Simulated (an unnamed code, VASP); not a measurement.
# NaF (Villiaumite): VASP beside the unnamed code

Aim: how closely do two programs agree when they are given the same cell, functional and k mesh? The cell is taken from a series of runs on this material, whose earlier steps may have relaxed, scaled, displaced or heated it; both programs get it as it stands.

Method: plane waves, with VASP 6.6.1 beside it; HSE06, in the unnamed code.

## (1) The structure

Symmetry: Fm-3m, No. 225, cubic system. The conventional cell has a = 4.634 Å, b = 4.634 Å, c = 4.634 Å, α = 90.00°, β = 90.00°, γ = 90.00°. Na has 6 F at 2.32 Å nearest. Nearest to F lie 6 Na at 2.32 Å. Farther neighbours and most contacts between anions are not listed.

As a file:

```cif
data_structure
_symmetry_space_group_name_H-M 'P 1'
_symmetry_Int_Tables_number 1
_cell_length_a 3.2767
_cell_length_b 3.2767
_cell_length_c 3.2767
_cell_angle_alpha 60.000
_cell_angle_beta 60.000
_cell_angle_gamma 60.000
_cell_volume 24.88
loop_
_atom_site_label
_atom_site_type_symbol
_atom_site_fract_x
_atom_site_fract_y
_atom_site_fract_z
_atom_site_occupancy
Na1 Na 0.00000 0.00000 0.00000 1
F2 F 0.50000 0.50000 0.50000 1
```

## (2) the unnamed code: single point, HSE06

The unnamed code runs on its default PAW (the set named soft_2) files.

A single point takes one fixed geometry, so differences don't come from the geometry; what else differs is listed under the comparison.

Input file input.yaml:

```yaml
crystal:
  lattice:
    - [0.0, 2.317, 2.317]
    - [2.317, 0.0, 2.317]
    - [2.317, 2.317, 0.0]
  atoms:
    - { symbol: Na, position: [0.0, 0.0, 0.0] }
    - { symbol: F, position: [0.5, 0.5, 0.5] }
kpoints:
  mp_grid: { grid: [6, 6, 6] }
  band_path:
    path:
      - [0.0, 0.0, 0.0]
      - [0.5, 0.0, 0.5]
      - [0.625, 0.25, 0.625]
      - [0.375, 0.375, 0.75]
      - [0.5, 0.5, 0.5]
      - [0.5, 0.25, 0.75]
    npoints: 1
hamiltonian:
  xc: hse06
scf:
  occupations: { method: gaussian, width: 0.02 }
  n_extra_bands: 5
output:
  eigenvalues: true
  populations: true
```

Started as:

```
dft run input.yaml --threads 8 --pin off --max-ram 16384MiB --backend cpu --events-out ev --progress --plain --runs-dir out
```

Numbers of over 12 decimals in the logs are rounded to 6 here.

The log of the run:

```text
scf.n_extra_bands = 5 over 8 filled bands (N_el = 16.0): the run solves 13 bands
Engine: dft, aarch64-unknown-linux-gnu
Pseudopotentials: kind: paw
Pseudopotential: Na, paw, valence charge 9, recommended cutoff 420 eV (normal), Na.paw
Pseudopotential: F, paw, valence charge 7, recommended cutoff 420 eV (normal), F.paw
Functional definition: HSE06
  parameter a = 0.25
  parameter omega = 0.11/bohr
  exchange = pbe_x - a*pbe_x_sr(omega) + a*exact_x_sr(omega)
  correlation = pbe_c
Crystal: 2 atoms, lattice volume = 24.878 Å³
Basis set: ecut = 420 eV, 531 PW (Γ)
Bands: 13, of which v1, the nominal top of the filled ones, is band 8 counted from 1 (7 counted from 0)
Symmetry: 48 space group operations
Space group: Fm-3m (ITA 225), of the structure as read, at distance tolerance 2.9e-5 Å
k-points: 16 of 216
Non-local potential: Na, projectors of the file, l = 0: 3, l = 1: 2, l = 2: 1
Non-local potential: F, projectors of the file, l = 0: 2, l = 1: 2, l = 2: 1
PAW form: soft (Blöchl's): semilocal exchange-correlation on the pseudo side does not see the compensation charge
PAW frozen core: Na, regenerated for the run's functional, and the local potential with it (the file was generated under x = pbe(κ = 0.804, μ = 0.219515), c = pbe(β = 0.066725))
PAW frozen core: F, regenerated for the run's functional, and the local potential with it (the file was generated under x = pbe(κ = 0.804, μ = 0.219515), c = pbe(β = 0.066725))
PAW one-centre angular grid: Na, 110 points (default); XC on 96 Gauss nodes
PAW one-centre angular grid: F, 110 points (default); XC on 64 Gauss nodes
Initial density: superposition of atomic densities (neutral atoms: chi_scale 0, normalization atom), corrected by the library's trained network
Initial wavefunctions: pseudopotential atomic-orbital guess
Functional: x = pbe(κ = 0.804, μ = 0.219515), c = pbe(β = 0.066725), warm-up for x = pbe(κ = 0.804, μ = 0.219515) + 0.25 (exact − pbe) at short range (hse, ω = 0.207870 Å⁻¹), c = pbe(β = 0.066725); HSE06 as pw.x's `hse` composes it (authors' and Libxc's form: `xc: wpbeh`)
SCF iter   1: F=—  HF=-2297.423837 eV  |F-HF|=—  |Δ(HF+E_count)|=         —  Δρ=5.13e-4  dr2=2.13e-5  ethr=1.77e-3  ⟨swp⟩=2.1  Hψ=1374  notcnv=0
preconditioner: auto → none  [insulator: Δε(μ)=6.307 eV  Ē_g=27.606 eV  σ=0.020 eV  W_gap=1.00  n_scr=8 (ndim 8)  ℏωp=27.9 eV  f_vac=0.108  D(μ)=0.00/eV (n_scr^D=0)]
SCF iter   2: F=-2297.423965 eV  HF=-2297.423934 eV  |F-HF|=3.11e-5  |Δ(HF+E_count)|=   9.69e-5  Δρ=2.28e-4  dr2=5.97e-6  ethr=1.33e-7  ⟨swp⟩=3.1  Hψ=474  notcnv=0
SCF 1 stopped early in 2 iterations: F = -2297.423965 eV  dr2 = 5.97e-6
  greatest PAW one-centre occupation: 0.999 electrons in one spin orbital (limit 2), on the Na atom at site 0 (counted from 0), in its partial waves of l = 0
Initial density: handed on by an earlier stage of this run
Initial wavefunctions: those handed on with the density
Functional: x = pbe(κ = 0.804, μ = 0.219515) + 0.25 (exact − pbe) at short range (hse, ω = 0.207870 Å⁻¹), c = pbe(β = 0.066725); HSE06 as pw.x's `hse` composes it (authors' and Libxc's form: `xc: wpbeh`)
Exchange kernel: α = 0.2500, screened, ω = 0.2079 Å⁻¹, Wigner–Seitz truncation, v(0) = 1043.4772 eV·Å³, q-mesh 6×6×6, nearest image of the exchange supercell L = 19.66 Å, pair-density grid 15×15×15, without the augmentation charges, whose exchange is taken in its separable form by FFT convolution over the k-point mesh (sized by the pseudopotential files, 18×18×18 at the most), smooth part of the exact exchange by density-matrix convolution
Frozen-core exchange: fock
SCF iter   1: F=—  HF=-2297.439967 eV  |F-HF|=—  |Δ(HF+E_count)|=         —  Δρ=9.16e-3  dr2=1.90e-2  ethr=3.73e-7  ⟨swp⟩=5.6  Hψ=936  notcnv=0
preconditioner: auto → none  [insulator: Δε(μ)=8.576 eV  Ē_g=30.908 eV  σ=0.020 eV  W_gap=1.00  n_scr=8 (ndim 8)  ℏωp=27.9 eV  f_vac=0.108  D(μ)=0.00/eV (n_scr^D=0)]
SCF iter   2: F=—  HF=-2297.433642 eV  |F-HF|=—  |Δ(HF+E_count)|=   6.33e-3  Δρ=5.24e-3  dr2=2.21e-3  ethr=3.73e-7  ⟨swp⟩=4.2  Hψ=735  notcnv=0
SCF iter   3: F=—  HF=-2297.436129 eV  |F-HF|=—  |Δ(HF+E_count)|=   2.49e-3  Δρ=1.95e-3  dr2=7.64e-4  ethr=3.73e-7  ⟨swp⟩=4.0  Hψ=579  notcnv=0
SCF iter   4: F=—  HF=-2297.435884 eV  |F-HF|=—  |Δ(HF+E_count)|=   2.45e-4  Δρ=5.91e-4  dr2=6.69e-5  ethr=3.73e-7  ⟨swp⟩=3.0  Hψ=475  notcnv=0
SCF iter   5: F=—  HF=-2297.435945 eV  |F-HF|=—  |Δ(HF+E_count)|=   6.09e-5  Δρ=3.37e-4  dr2=2.19e-5  ethr=3.25e-7  ⟨swp⟩=2.9  Hψ=390  notcnv=0
iter 6 solved again at ethr=1.76e-9 eV; its pass at ethr=1.19e-7 eV (dr2=2.82e-7 eV) is discarded
SCF iter   6: F=-2297.435939 eV  HF=-2297.435939 eV  |F-HF|=2.24e-7  |Δ(HF+E_count)|=   6.07e-6  Δρ=4.66e-5  dr2=2.85e-7  ethr=1.76e-9  ⟨swp⟩=2.4  Hψ=792  notcnv=0
SCF 2 stopped early in 6 iterations: F = -2297.435939 eV  dr2 = 2.85e-7
hybrid outer 1: dexx = +3.323e-3 eV, tail = 8.78e-6 eV
Exchange kernel: α = 0.2500, screened, ω = 0.2079 Å⁻¹, Wigner–Seitz truncation, v(0) = 1043.4772 eV·Å³, q-mesh 6×6×6, nearest image of the exchange supercell L = 19.66 Å, pair-density grid 15×15×15, without the augmentation charges, whose exchange is taken in its separable form by FFT convolution over the k-point mesh (sized by the pseudopotential files, 18×18×18 at the most), smooth part of the exact exchange by density-matrix convolution
Frozen-core exchange: fock
SCF iter   1: F=—  HF=-2297.436001 eV  |F-HF|=—  |Δ(HF+E_count)|=         —  Δρ=7.08e-5  dr2=7.37e-7  ethr=2.74e-7  ⟨swp⟩=3.0  Hψ=451  notcnv=0
preconditioner: auto → none  [insulator: Δε(μ)=8.481 eV  Ē_g=30.804 eV  σ=0.020 eV  W_gap=1.00  n_scr=8 (ndim 8)  ℏωp=27.9 eV  f_vac=0.142  D(μ)=0.00/eV (n_scr^D=0)]
iter 2 solved again at ethr=7.98e-11 eV; its pass at ethr=4.51e-9 eV (dr2=1.28e-8 eV) is discarded
SCF iter   2: F=-2297.436001 eV  HF=-2297.436001 eV  |F-HF|=9.53e-9  |Δ(HF+E_count)|=   3.22e-7  Δρ=1.60e-5  dr2=2.68e-8  ethr=7.98e-11  ⟨swp⟩=2.4  Hψ=854  notcnv=0
SCF 3 converged in 2 iterations: F = -2297.436001 eV  dr2 = 2.68e-8
hybrid outer 2: dexx = +1.265e-7 eV, tail = 6.49e-8 eV, Δε = 1.81e-3 eV (about 1.94e-4 eV left of the loop's levels)
NSCF: frozen V_eff on 6 k-points
hybrid SCF converged: 2 outer / 8 inner (+2 warm-up), last move |dexx| = 1.26e-7 eV, tail = 6.49e-8 eV
Stability not checked: this state was not tested for a lower state beside it, because the functional holds exact exchange (a hybrid, or Hartree-Fock), whose exchange loop this test does not read (fock_operator; see scf.lower_state_search)
Free energy (F): -2297.436001 eV
Frozen-core exchange: fock
Harris-Foulkes:  -2297.436001 eV  (|F-HF|=9.53e-9)
Internal energy: -2297.436001 eV  (E = F + TS)
E sigma→0 (E₀):  -2297.436001 eV
Fermi energy:    3.574082 eV
--- Per-component energies (eV) ---
  E_band       = -277.953078
  E_kinetic    = 331.567823
  E_local      = -1696.339451  (includes V_loc(G=0)·N_el)
  E_nonlocal   = 187.500920
  E_hartree    = 603.531599
  E_xc         = -96.430276
  E_vxc        = -122.626356  (∫ρ·V_xc dr)
  E_exx        = -69.878514  (= α·E_x^exact, valence–valence)
  E_paw        = -417.941751  (= ΣΔE_a)
  E_vpaw       = -45.364037  (= ΣTr[D̂ρ^β])
  E_aug_tail   = 0.002002  (compensation charges beyond the density's cutoff)
  E_ewald      = -1139.384243
  E_core_change = -0.064110  (= ΣΔE_core)
  E_smearing   = -0.000000  (= −TS)
  E_closure    = -0.000000  (closes the sum)
  Σ components = -2297.436001   (vs F -2297.436001, Δ=0.00e0)
--- Band table (eV; the first three rows and the last of 16) ---
  k-point 0: bands = [... 4 lower, -20.9625, -0.6660, -0.6660, -0.6660, 7.8140, 20.6371, 20.6371, 20.6371, ... 1 higher]
  k-point 1: bands = [... 4 lower, -20.7002, -1.1399, -0.7340, -0.7340, 8.7465, 18.1082, 21.0668, 21.0668, ... 1 higher]
  k-point 2: bands = [... 4 lower, -20.3863, -1.9338, -0.8683, -0.8683, 10.7827, 15.6283, 21.7542, 21.7542, ... 1 higher]
  k-point 15: bands = [... 4 lower, -20.6428, -1.7825, -1.3403, -1.2174, 14.8246, 14.8458, 16.3783, 19.5874, ... 1 higher]
--- Löwdin populations: 2 sites ---
  site symbol       q [e]
     0     Na      8.1860
     1      F      7.7724
  spilling = 0.002603 (of n_electrons = 16.000000)
```

Elapsed: 4 s, on 8 threads of Arm Neoverse V1, shared host; peak memory 0.66 GiB.

In the SCF lines HF is the Harris–Foulkes energy and dr2 the Hartree energy of the density residual, in eV; the loop may stop once dr2 is under the threshold and the program's other checks hold. Hψ counts applications of the Hamiltonian.

## (3) VASP: single point, HSE06

The same cell, functional, mesh and smearing now go to VASP, with its own data sets.

Lines of VASP's logs that name or quote its potential files are left out.

The run reads the wave functions of an earlier VASP run, which isn't shown here.

Input file INCAR:

```
SYSTEM = NaF
PREC = Accurate
ENCUT = 520
EDIFF = 1E-06
NELM = 100
ISMEAR = 0
SIGMA = 0.02
LREAL = .FALSE.
ALGO = Normal
LHFCALC = .TRUE.
AEXX = 0.25
GGA = PE
HFSCREEN = 0.208
LASPH = .TRUE.
NBANDS = 13
PRECFOCK = Fast
LORBIT = 11
LWAVE = .FALSE.
LCHARG = .FALSE.
KPAR = 8
ISIF = 2
```

Input file POSCAR:

```
NaF
1.0
    0.0000000000      2.3170000000      2.3170000000
    2.3170000000      0.0000000000      2.3170000000
    2.3170000000      2.3170000000      0.0000000000
Na F
1 1
Direct
    0.0000000000      0.0000000000      0.0000000000
    0.5000000000      0.5000000000      0.5000000000
```

Input file KPOINTS:

```
Automatic mesh
0
Gamma
6 6 6
0 0 0
```

The projector-augmented-wave data sets are Na_pv and F (PBE family, release 64).

Started as:

```
mpirun -np 8 vasp_std
```

The log of the run:

```text
[banner, memory and clock lines left out]
running    8 mpi-ranks, on    1 nodes
 distrk:  each k-point on    1 cores,    8 groups
 distr:  one band on    1 cores,    1 groups

 POSCAR found type information on POSCAR NaF
 POSCAR found :  2 types and       2 ions
|                                                                             |
|           W    W    AA    RRRRR   N    N  II  N    N   GGGG   !!!           |
|           W    W   A  A   R    R  NN   N  II  NN   N  G    G  !!!           |
|           W    W  A    A  R    R  N N  N  II  N N  N  G       !!!           |
|           W WW W  AAAAAA  RRRRR   N  N N  II  N  N N  G  GGG   !            |
|           WW  WW  A    A  R   R   N   NN  II  N   NN  G    G                |
|           W    W  A    A  R    R  N    N  II  N    N   GGGG   !!!           |
|                                                                             |
|     For optimal performance we recommend to set                             |
|       NCORE = 2 up to number-of-cores-per-socket                            |
|     NCORE specifies how many cores store one orbital (NPAR=cpu/NCORE).      |
|     This setting can greatly improve the performance of VASP for DFT.       |
|     The default, NCORE=1 might be grossly inefficient on modern             |
|     multi-core architectures or massively parallel machines. Do your        |
|     Unfortunately you need to use the default for GW and RPA                |
|     calculations (for HF NCORE is supported but not extensively tested      |
|     yet).                                                                   |
|                                                                             |

 LDA part: xc-table for (Slater+PW92), standard interpolation
 found WAVECAR, reading the header
 POSCAR, INCAR and KPOINTS ok, starting setup
 FFT: planning ... GRIDC
 FFT: planning ... GRID_SOFT
 FFT: planning ... GRID
 reading WAVECAR
 the WAVECAR file was read successfully
 initial charge from wavefunction
 entering main loop
       N       E                     dE             d eps       ncg     rms          rms(c)
DAV:   1    -0.103147061066E+02   -0.10315E+02   -0.26911E-01   416   0.500E+00    0.398E-01
DAV:   2    -0.103127579826E+02    0.19481E-02   -0.93785E-03   436   0.141E+00    0.205E-01
DAV:   3    -0.103121532377E+02    0.60474E-03   -0.30466E-03   486   0.575E-01    0.153E-01
DAV:   4    -0.103120305561E+02    0.12268E-03   -0.13598E-04   486   0.217E-01    0.919E-02
DAV:   5    -0.103119712554E+02    0.59301E-04   -0.60773E-05   426   0.119E-01    0.466E-02
DAV:   6    -0.103119571394E+02    0.14116E-04   -0.90530E-06   426   0.466E-02    0.261E-02
DAV:   7    -0.103119526564E+02    0.44830E-05   -0.26358E-06   426   0.330E-02    0.158E-02
DAV:   8    -0.103119517305E+02    0.92585E-06   -0.12077E-06   431   0.200E-02
   1 F= -.10311952E+02 E0= -.10311952E+02  d E =-.859045E-60
```

Parts of OUTCAR (step 3):

```text
ion  position               nearest neighbor table
   1  0.000  0.000  0.000-   2 2.32   2 2.32   2 2.32   2 2.32   2 2.32   2 2.32
   2  0.500  0.500  0.500-   1 2.32   1 2.32   1 2.32   1 2.32   1 2.32   1 2.32

  LATTYP: Found a face centered cubic cell.
 ALAT       =     4.6340000000

 Subroutine GETGRP returns: Found 48 space group operations
 (whereof 48 operations were pure point group operations)

The static configuration has the point symmetry O_h .

 Found     16 irreducible k-points:

   k-points           NKPTS =     16   k-points in BZ     NKDIM =    216   number of bands    NBANDS=     13

   dimension x,y,z NGX =    24 NGY =   24 NGZ =   24
   dimension x,y,z NGXF=    48 NGYF=   48 NGZF=   48

   ENCUT  =  520.0 eV  38.22 Ry    6.18 a.u.   6.09  6.09  6.09*2*pi/ulx,y,z

   NELECT =      14.0000    total number of electrons

 k-points in reciprocal lattice and weights: Automatic mesh
   0.00000000  0.00000000  0.00000000       0.005
   0.16666667  0.00000000  0.00000000       0.037
   0.33333333  0.00000000  0.00000000       0.037
   0.50000000  0.00000000  0.00000000       0.019
   0.16666667  0.16666667  0.00000000       0.028
   0.33333333  0.16666667  0.00000000       0.111
   0.50000000  0.16666667  0.00000000       0.111
  -0.33333333  0.16666667  0.00000000       0.111
  -0.16666667  0.16666667  0.00000000       0.056
[...]
-0.33333333  0.33333333  0.16666667       0.111
  -0.33333333  0.50000000  0.16666667       0.056

  exchange ACFDT corr.  =         0.00000000  see jH, gK, PRB 81, 115126

 average (electrostatic) potential at core
       1 -40.7258       2 -70.2071

 E-fermi :  -3.5367

 k-point     1 :       0.0000    0.0000    0.0000
  band No.  band energies     occupation
    ...
      3     -24.1359      2.00000
      4     -24.1359      2.00000
      5      -3.7644      2.00000
      6      -3.7644      2.00000
      7      -3.7643      2.00000
      8       4.6846      0.00000
      9      17.5883      0.00000
     10      17.5883      0.00000
     11      17.5883      0.00000
     12      20.2021      0.00000
    ...

 k-point     2 :       0.1667    0.0000    0.0000
  band No.  band energies     occupation
    ...
      3     -24.1386      2.00000
      4     -23.8530      2.00000
      5      -4.2414      2.00000
      6      -3.8326      2.00000
      7      -3.8325      2.00000
      8       5.6198      0.00000
      9      15.0289      0.00000
     10      18.0115      0.00000
     11      18.0115      0.00000
     12      21.9657      0.00000
    ...

 k-point     3 :       0.3333    0.0000    0.0000
  band No.  band energies     occupation
    ...
      3     -24.1438      2.00000
      4     -23.5297      2.00000
      5      -5.0388      2.00000
      6      -3.9665      2.00000
      7      -3.9664      2.00000
      8       7.6610      0.00000
      9      12.5292      0.00000
     10      18.6674      0.00000
     11      18.6674      0.00000
     12      21.5029      0.00000
    ...

  Total        0.0342741      0.0342741      0.0342741     -0.0000000      0.0000000      0.0000000
  in kB        2.2073371      2.2073371      2.2073371     -0.0000000      0.0000000      0.0000000
  external PRESSURE =       2.2073371 kB  Pullay stress =       0.0000000 kB

  energy-cutoff  :      520.00
  volume of cell :       24.88
      direct lattice vectors                 reciprocal lattice vectors
     0.000000000  2.317000000  2.317000000    -0.215796288  0.215796288  0.215796288
     2.317000000  0.000000000  2.317000000     0.215796288 -0.215796288  0.215796288
     2.317000000  2.317000000  0.000000000     0.215796288  0.215796288 -0.215796288

 POSITION                                       TOTAL-FORCE (eV/Angst)
 -----------------------------------------------------------------------------------
      0.00000      0.00000      0.00000         0.000000      0.000000      0.000000
      2.31700      2.31700      2.31700        -0.000000     -0.000000     -0.000000
 -----------------------------------------------------------------------------------
    total drift:                               -0.000000     -0.000000     -0.000000

  FREE ENERGIE OF THE ION-ELECTRON SYSTEM (eV)
  ---------------------------------------------------
  free  energy   TOTEN  =       -10.3119517305 eV

  energy  without entropy=      -10.3119517305  energy(sigma->0) =      -10.31195173

 total charge
# of ion       s       p       d       tot
------------------------------------------
    1        0.045   5.998   0.000   6.043
    2        1.737   4.416   0.000   6.152
--------------------------------------------------
tot          1.782  10.413   0.000  12.196

[... 3 further parts left out ...]
```

The run ends at a pressure of 0.22 GPa.

## (4) Comparison

Known differences besides the potentials themselves: exact exchange at q = 0 is treated differently, which shows on coarse meshes; VASP keeps PBE cores, the unnamed code makes them for the functional; the data sets hold 16 valence electrons in the unnamed code (on its default PAW (the set named soft_2) files) and 14 in VASP; the cutoff is 420 eV in the unnamed code and 520 eV in VASP; VASP takes a coarser grid for exact exchange (PRECFOCK = Fast). Total energies have different zeros and are not compared.

Both answers:

```tsv
quantity	unnamed code	VASP	difference
gap on the k mesh (eV)	8.480	8.449	+0.031
```

A gap on the mesh is an upper bound, since the band edges may lie between its points.

## (5) Outcome

```yaml
difference_in_gap_on_the_k_mesh_single_point_hse06: 0.031 eV
```

In words: The difference in gap on the k mesh is 0.031 eV (single point, HSE06), within the 0.08 eV picked in this series as the mark of a large difference. The data sets hold unlike numbers of valence electrons (16 in the unnamed code and 14 in VASP), so part of the differences may come from the potentials. Such differences can come from data sets, numerical settings and the points named under the comparisons, not from the functional's error against experiment.

[Lines on the potential files, build, host, timing and source positions are cut from VASP's logs without a mark.]

[Logs are printed without paths, hosts, clocks, repeated set-up lines and the standing remarks that a program may print on its own settings, such as how far it seeks lower states.]

[Hosts, paths, dates, database ids (printed as entryN), source tags and the programs' standing remarks are cut or masked in the printed files.]

[VASP runs that did not converge can be left out without a line of their own.]
